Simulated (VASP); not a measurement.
# Sr3Mg (R-3m) in VASP: single point with PBEsol

Aim: the single point of Sr3Mg with PBEsol.

Everything below comes from runs of VASP 6.6.1. Logs are shortened: lines on timing, memory, paths and dates and some standing lists are left out, and cuts for length are marked.

**1. The cell of the first run**

Symmetry: R-3m, No. 166, trigonal system. Conventional cell: a = 6.682 Å, b = 6.682 Å, c = 15.443 Å, α = 90.00°, β = 90.00°, γ = 120.00°. Within 5.0 Å of Sr (site symmetry -3m) lie 8 Sr at 3.78 to 4.09 Å and 6 Mg at 4.64 Å. Within 5.0 Å of Sr (site symmetry 3m) lie 10 Sr at 3.78 to 4.73 Å and 4 Mg at 3.95 to 4.04 Å. Mg (site symmetry -3m) has 14 Sr at 3.95 to 4.64 Å within 5.2 Å.

**2. Single point, PBEsol (strained and its atoms moved)**

File INCAR:

```
SYSTEM = Sr3Mg
  PREC = Accurate
  ENCUT = 520
  EDIFF = 1E-6
  ISMEAR = 0
  SIGMA = 0.1
  LREAL = .False.
  LASPH = .True.
  NELM = 60
  ALGO = Fast
  ISIF = 2
  LWAVE = .False.
  LCHARG = .False.
  GGA = PS
  NBANDS = 24
```

File KPOINTS:

```
regular mesh
0
Gamma
  9 9 9
  0 0 0
```

File POSCAR:

```
Sr3Mg
1.0
   -0.1778371200      4.5469394842      4.5469394842
    4.5469394842     -0.1778371200      4.5469394842
    4.5469394842      4.5469394842     -0.1778371200
Sr Mg
3 1
Direct
    0.5000000000      0.5000000000      0.5000000000
    0.7444904872      0.7444904872      0.7444904872
    0.2555095128      0.2555095128      0.2555095128
    0.0000000000      0.0000000000      0.0000000000
```

Potentials or basis: VASP PAW PBE potentials, release 64 (Sr_sv, Mg).

Command:

```sh
cat potpaw_PBE.64/Sr_sv/POTCAR potpaw_PBE.64/Mg/POTCAR > POTCAR
mpirun -np 1 vasp_std > vasp.out
```

OUTCAR:

```text
SYSTEM = Sr3Mg
   PREC = Accurate
   ENCUT = 520
   EDIFF = 1E-6
   ISMEAR = 0
   LREAL = .False.
   LASPH = .True.
   NELM = 60
   ISIF = 2
   GGA = PS

 ion  position               nearest neighbor table
   1  0.500  0.500  0.500-   2 3.78   3 3.78   3 4.09   3 4.09   3 4.09   2 4.09   2 4.09   2 4.09

   2  0.744  0.744  0.744-   1 3.78   4 3.95   4 4.04   4 4.04   4 4.04   1 4.09   1 4.09   1 4.09
                             3 4.55   3 4.55   3 4.55   3 4.73   3 4.73   3 4.73
   3  0.256  0.256  0.256-   1 3.78   4 3.95   4 4.04   4 4.04   4 4.04   1 4.09   1 4.09   1 4.09
                             2 4.55   2 4.55   2 4.55   2 4.73   2 4.73   2 4.73
   4  0.000  0.000  0.000-   2 3.95   3 3.95   2 4.04   2 4.04   2 4.04   3 4.04   3 4.04   3 4.04

  LATTYP: Found a trigonal (rhomboedric) cell.
 ALAT       =     6.4328021412
 COS(alpha) =     0.4605363693

  Lattice vectors:

 A1 = (  -0.1778371200,   4.5469394842,   4.5469394842)
 A2 = (   4.5469394842,  -0.1778371200,   4.5469394842)
 A3 = (   4.5469394842,   4.5469394842,  -0.1778371200)

Analysis of symmetry for initial positions (statically):
=====================================================================
 Subroutine PRICEL returns:
 Original cell was already a primitive cell.

 Routine SETGRP: Setting up the symmetry group for a
 trigonal (rhombohedral) supercell.

 Subroutine GETGRP returns: Found 12 space group operations
 (whereof 12 operations were pure point group operations)
 out of a pool of 12 trial point group operations.

The static configuration has the point symmetry D_3d.

Analysis of symmetry for dynamics (positions and initial velocities):
=====================================================================
 Subroutine PRICEL returns:
 Original cell was already a primitive cell.

 Routine SETGRP: Setting up the symmetry group for a
 trigonal (rhombohedral) supercell.

 Subroutine GETGRP returns: Found 12 space group operations
 (whereof 12 operations were pure point group operations)
 out of a pool of 12 trial point group operations.

The dynamic configuration has the point symmetry D_3d.

 Subroutine INISYM returns: Found 12 space group operations
 (whereof 12 operations are pure point group operations),
 and found     1 'primitive' translations

----------------------------------------------------------------------------------------

                                     Primitive cell

  volume of cell :     199.0374

  direct lattice vectors                    reciprocal lattice vectors
    -0.177837120  4.546939484  4.546939484    -0.103714348  0.107935870  0.107935870
     4.546939484 -0.177837120  4.546939484     0.107935870 -0.103714348  0.107935870
     4.546939484  4.546939484 -0.177837120     0.107935870  0.107935870 -0.103714348

  length of vectors
     6.432802141  6.432802141  6.432802141     0.184545306  0.184545306  0.184545306

  position of ions in fractional coordinates (direct lattice)
     0.500000000  0.500000000  0.500000000
     0.744490487  0.744490487  0.744490487
     0.255509513  0.255509513  0.255509513
     0.000000000  0.000000000  0.000000000

  ion indices of the primitive-cell ions
   primitive index   ion index
                 1           1
                 2           2
                 3           3
                 4           4

----------------------------------------------------------------------------------------

 KPOINTS: regular mesh

Automatic generation of k-mesh.
 Grid dimensions read from file:
 generate k-points for:    9    9    9

 Generating k-lattice:

  Cartesian coordinates                     Fractional coordinates (reciprocal lattice)
    -0.011523816  0.011992874  0.011992874     0.111111111  0.000000000 -0.000000000
     0.011992874 -0.011523816  0.011992874     0.000000000  0.111111111 -0.000000000
     0.011992874  0.011992874 -0.011523816     0.000000000  0.000000000  0.111111111

  Length of vectors
     0.020505034  0.020505034  0.020505034

  Shift w.r.t. Gamma in fractional coordinates (k-lattice)
     0.000000000  0.000000000  0.000000000

 Subroutine IBZKPT returns following result:
 ===========================================

 Found     85 irreducible k-points:

 Following reciprocal coordinates:
            Coordinates               Weight
  0.000000  0.000000  0.000000      1.000000
  0.111111  0.000000  0.000000      6.000000
  0.222222  0.000000  0.000000      6.000000
  0.333333  0.000000  0.000000      6.000000
  0.444444  0.000000  0.000000      6.000000
  0.111111  0.111111  0.000000      6.000000
[... 16 lines left out ...]
 -0.333333  0.333333  0.000000      6.000000
  0.444444  0.444444 -0.000000      6.000000
 [... further k-points ...]
   k-points           NKPTS =     85   k-points in BZ     NKDIM =     85   number of bands    NBANDS=     24
   number of dos      NEDOS =    301   number of ions     NIONS =      4
   total plane-waves  NPLWV = 110592
   dimension x,y,z NGX =    48 NGY =   48 NGZ =   48
   dimension x,y,z NGXF=    96 NGYF=   96 NGZF=   96
   ions per type =               3   1
   NGX,Y,Z   is equivalent  to a cutoff of  12.40, 12.40, 12.40 a.u.
   NGXF,Y,Z  is equivalent  to a cutoff of  24.81, 24.81, 24.81 a.u.
 SYSTEM =  Sr3Mg
   PREC   = accura    normal or accurate (medium, high low for compatibility)
   ISTART =      0    job   : 0-new  1-cont  2-samecut
   ICHARG =      2    charge: 1-file 2-atom 10-const
   ISPIN  =      1    spin polarized calculation?
   LNONCOLLINEAR =      F non collinear calculations
   LSORBIT =      F    spin-orbit coupling
   LASPH  =      T    aspherical Exc in radial PAW
   ENCUT  =  520.0 eV  38.22 Ry    6.18 a.u.  11.96 11.96 11.96*2*pi/ulx,y,z
   NELM   =     60;   NELMIN=  2; NELMDL= -5     # of ELM steps
   EDIFF  = 0.1E-05   stopping-criterion for ELM
   LREAL  =      F    real-space projection
   EDIFFG = 0.1E-04   stopping-criterion for IOM
   NSW    =      0    number of steps for IOM
   IBRION =     -1    ionic relax: 0-MD 1-quasi-New 2-CG
   NFREE  =      0    steps in history (QN), initial steepest desc. (CG)
   ISIF   =      2    stress and relaxation
   ISYM   =      2    0-nonsym 1-usesym 2-fastsym
   POTIM  = 0.5000    time-step for ionic-motion
   TEBEG  =    0.0;   TEEND  =   0.0 temperature during run
   PSTRESS=    0.0 pullay stress
   NELECT =      32.0000    total number of electrons
   NUPDOWN=      -1.0000    fix difference up-down
   EMIN   =  10.00;   EMAX   =-10.00  energy-range for DOS
   EFERMI =   0.00;   METHOD = LEGACY
   ISMEAR =     0;   SIGMA  =   0.10  broadening in eV -4-tet -1-fermi 0-gaus
   EFERMI_NEDOS =   21; number of points for ismear=-14 and -15
   IALGO  =     68    algorithm
   IMIX   =      4    mixing-type and parameters
     AMIX     =   0.40;   BMIX     =  1.00
     AMIX_MAG =   1.60;   BMIX_MAG =  1.00
  volume/ion in A,a.u.               =      49.76       335.79
  Fermi-wavevector in a.u.,A,eV,Ry     =   0.890184  1.682204 10.781639  0.792428
  Thomas-Fermi vector in A             =   2.011842
   LORBIT       =      0    0 simple, 1 ext, 2 COOP (PROOUT), +10 PAW based schemes
   GGA     = PS    functional components
   LHFCALC =     F    Hartree Fock is set to
   AEXX    =    0.0000 exact exchange contribution
   IVDW    =     0    specifies the selected vdW correction
   LEPSILON=     F    determine dielectric tensor
   LRPA    =     F    only Hartree local field effects (RPA)
 non-spin polarized calculation
 RMM-DIIS sequential band-by-band and
 Gauss-broadening in eV      SIGMA  =   0.10
  energy-cutoff  :      520.00
  volume of cell :      199.04
 maximum number of plane-waves:      5387
   NGX = 23   NGY = 23   NGZ = 23

 number of electron      32.0000000 magnetization

 Free energy of the ion-electron system (eV)
  ---------------------------------------------------
  ext. energy  EPLUGINS =         0.00000000
  ---------------------------------------------------
  free energy    TOTEN  =        -6.80390205 eV

  energy without entropy =       -6.77901075  energy(sigma->0) =       -6.79145640

 E-fermi :   1.2935     XC(G=0):  -7.4222

 val. band max:        1.2894327795   @ k =   0.3333   0.0000   0.0000
 cond. band min:       1.2949367613   @ k =   0.4444   0.1111  -0.0000
 fundamental gap:      0.0055039818
 Fermi energy:         1.2935208072

 k-point     1 :       0.0000    0.0000    0.0000
  band No.  band energies     occupation
      1     -35.3194      2.00000
      2     -35.1912      2.00000
      3     -35.1890      2.00000
      4     -17.4188      2.00000
      5     -17.3257      2.00000
      6     -17.3257      2.00000
[... 16 lines left out ...]
     23       4.3805      0.00000
     24       4.7275      0.00000

 k-point     2 :       0.1111    0.0000    0.0000
  band No.  band energies     occupation
      1     -35.3193      2.00000
      2     -35.1912      2.00000
      3     -35.1891      2.00000
      4     -17.4197      2.00000
      5     -17.3278      2.00000
      6     -17.3267      2.00000
[... 16 lines left out ...]
     23       4.1225      0.00000
     24       4.3480      0.00000

 k-point     3 :       0.2222    0.0000    0.0000
  band No.  band energies     occupation
      1     -35.3189      2.00000
      2     -35.1913      2.00000
      3     -35.1895      2.00000
      4     -17.4220      2.00000
      5     -17.3314      2.00000
      6     -17.3292      2.00000
[... 16 lines left out ...]
     23       3.7363      0.00000
     24       4.0295      0.00000
[... 514 lines left out ...]
 k-point    23 :      -0.3333    0.3333    0.0000
  band No.  band energies     occupation
      1     -35.3177      2.00000
      2     -35.1912      2.00000
      3     -35.1907      2.00000
      4     -17.4284      2.00000
      5     -17.3474      2.00000
      6     -17.3281      2.00000
[... 16 lines left out ...]
     23       3.3240      0.00000
     24       3.7449      0.00000

 k-point    24 :       0.4444    0.4444   -0.0000
  band No.  band energies     occupation
      1     -35.3175      2.00000
      2     -35.1920      2.00000
      3     -35.1902      2.00000
      4     -17.4312      2.00000
      5     -17.3581      2.00000
      6     -17.3169      2.00000
[... 16 lines left out ...]
     23       3.4374      0.00000
     24       3.5974      0.00000

 [... further k-points ...]
[... 5 lines left out ...]
  --------------------------------------------------------------------------------------
  -------------------------------------------------------------------------------------
  Total       -2.2338512     -2.2338512     -2.2338512      0.8084125      0.8084125      0.8084125
  in kB      -17.9816759    -17.9816759    -17.9816759      6.5074220      6.5074220      6.5074220
  external PRESSURE =     -17.9816759 kB  Pullay stress =       0.0000000 kB

 VOLUME and BASIS-vectors are now :
 -----------------------------------------------------------------------------
  energy-cutoff  :      520.00
  volume of cell :      199.04
      direct lattice vectors                 reciprocal lattice vectors
    -0.177837120  4.546939484  4.546939484    -0.103714348  0.107935870  0.107935870
     4.546939484 -0.177837120  4.546939484     0.107935870 -0.103714348  0.107935870
     4.546939484  4.546939484 -0.177837120     0.107935870  0.107935870 -0.103714348

 POSITION                                       TOTAL-FORCE (eV/Angst)
 -----------------------------------------------------------------------------------
      4.45802      4.45802      4.45802         0.000000      0.000000      0.000000
      6.63791      6.63791      6.63791         0.186640      0.186640      0.186640
      2.27813      2.27813      2.27813        -0.186640     -0.186640     -0.186640
      0.00000      0.00000      0.00000        -0.000000      0.000000     -0.000000
 -----------------------------------------------------------------------------------
    total drift:                                0.000000      0.000000     -0.000000

  FREE ENERGIE OF THE ION-ELECTRON SYSTEM (eV)
  ---------------------------------------------------
  free  energy   TOTEN  =        -6.8039020473 eV

  energy  without entropy=       -6.7790107529  energy(sigma->0) =       -6.79145640
```

It took 5.9 min on 1 thread of AMD EPYC 9R45 (Zen 5), shared host; peak memory 0.54 GiB.

What came out:

- Free energy: -6.8039 eV
- Pressure: -1.8 GPa
- Largest force: 0.323 eV/Å
- Band gap on the k mesh: zero (bands 16 and 17 overlap by 0.30 eV)

Forces on the atoms (eV/Å):
```
Sr   0.000  0.000  0.000
Sr   0.187  0.187  0.187
Sr  -0.187 -0.187 -0.187
Mg   0.000  0.000  0.000
```

Levels at points of the mesh, in eV from the Fermi level:
```
           k point  band 13  band 14  band 15  band 16  band 17  band 18  band 19  band 20
(0.00, 0.00, 0.00)    -3.96    -0.01    -0.01     0.18     0.28     0.28     0.85     0.87
```

Caveat: the cell differs from its parent crystal (strained and its atoms moved); the PAW data sets were made with another functional, which shifts forces and pressure a little.
